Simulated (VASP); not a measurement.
# LaBi: electronic free energy of the static lattice less the lowest against volume, fitted and tested on a withheld row

The database entry behind the starting cell differs from later determinations by our own check (about 0.2 % short), so it need not match the best structure at ambient conditions.

System: LaBi, 1 La and 1 Bi in the cell, space group Fm-3m. From the study “LaBi: structure and properties in VASP”.

Method: r2SCAN; plane waves and PAW (La, Bi_d) (VASP 6.6.1). Settings shared by all rows: PAW datasets (La, Bi_d), PAW release PBE 64, 6×6×6 k-mesh, ENCUT 400 eV, ISMEAR 1, SIGMA 0.2 eV. Spin-orbit coupling is left out, and with elements this heavy it would split and shift bands near the Fermi level. The k-sampling is coarse for a metal, so the Fermi level, pressures and the shape of the cell carry errors. Modes at Γ alone can't show that the crystal is stable at other wave vectors. No search among competing phases was made, and a listed structure need not be the one stable at ambient conditions. All values are for a static lattice at zero temperature.

Each row is one run; the cell is scaled evenly and the fractional positions agree within 0.0002.

The table, with one value held back:

```tsv
volume (Å³/atom)	electronic free energy of the static lattice less the lowest (meV/atom)
34.637	24.78
35.374	10.83
36.111	2.75
36.848	0.00
37.585	1.90
38.322	8.08
39.059	?
```

**Question.** Fit the rows given and predict the electronic free energy of the static lattice less the lowest at volume = 39.059 Å³/atom.

**Law.** Energy against volume follows the Birch–Murnaghan form, which is a polynomial in the Eulerian strain: third order, a cubic in t = (V/36.848)^(−2/3) − 1. In symbols, E = c0 + c1 t + c2 t² + c3 t³, with electronic free energy of the static lattice less the lowest in meV/atom.

**Fit.** Least squares on 6 rows gives c0 = -0.021122, c1 = 25.3921, c2 = 13231.2 and c3 = 3535.4.

```tsv
volume (Å³/atom)	t	computed	fit	computed − fit
34.637	0.042115	24.78	24.781	-0.001
35.374	0.02759	10.83	10.825	0.005
36.111	0.01356	2.75	2.765	-0.015
36.848	0	0.00	-0.021	0.021
37.585	-0.013116	1.90	1.914	-0.014
38.322	-0.02581	8.08	8.077	0.003
```

The slope vanishes at t = -9.60e-4, so the minimum lies at V = 36.848 × (1 + t)^(−3/2) = 36.9 Å³/atom. There B = V d²E/dV² = (4/9)(1 + t)² (d²E/dt²) / V = 50.9 GPa.

**Prediction.** At volume = 39.059 Å³/atom, t = -0.038103, so the law predicts 18.025 meV/atom. The computed value is 18.07 meV/atom, 0.045 above the prediction. The row lies beyond the fitted rows, so this is an extrapolation. The miss is 3.6 times the rms residual of the fit, 0.012.

Wall times in the study that this comes from, which may hold more runs than are used here (VASP, SCF, r2SCAN, LaBi, 2 atoms, k-mesh 6×6×6, cutoff 400 eV): 7 runs, 45 to 51 s each, on 2 MPI ranks of AMD EPYC 7R43 (Zen 3), shared host.

[Lines on the potential files, build, host, timing and source positions are cut from VASP's logs without a mark.]

[Logs are printed without paths, hosts, clocks, repeated set-up lines and the standing remarks that a program may print on its own settings, such as how far it seeks lower states.]

[Hosts, paths, dates, database ids (printed as entryN), source tags and the programs' standing remarks are cut or masked in the printed files.]

[A measured line is paired with the nearest computed mode of its activity, which favours agreement.]

[In band tables of VASP the shares of atoms and orbitals are scaled to a sum of 1 inside the atoms' spheres.]
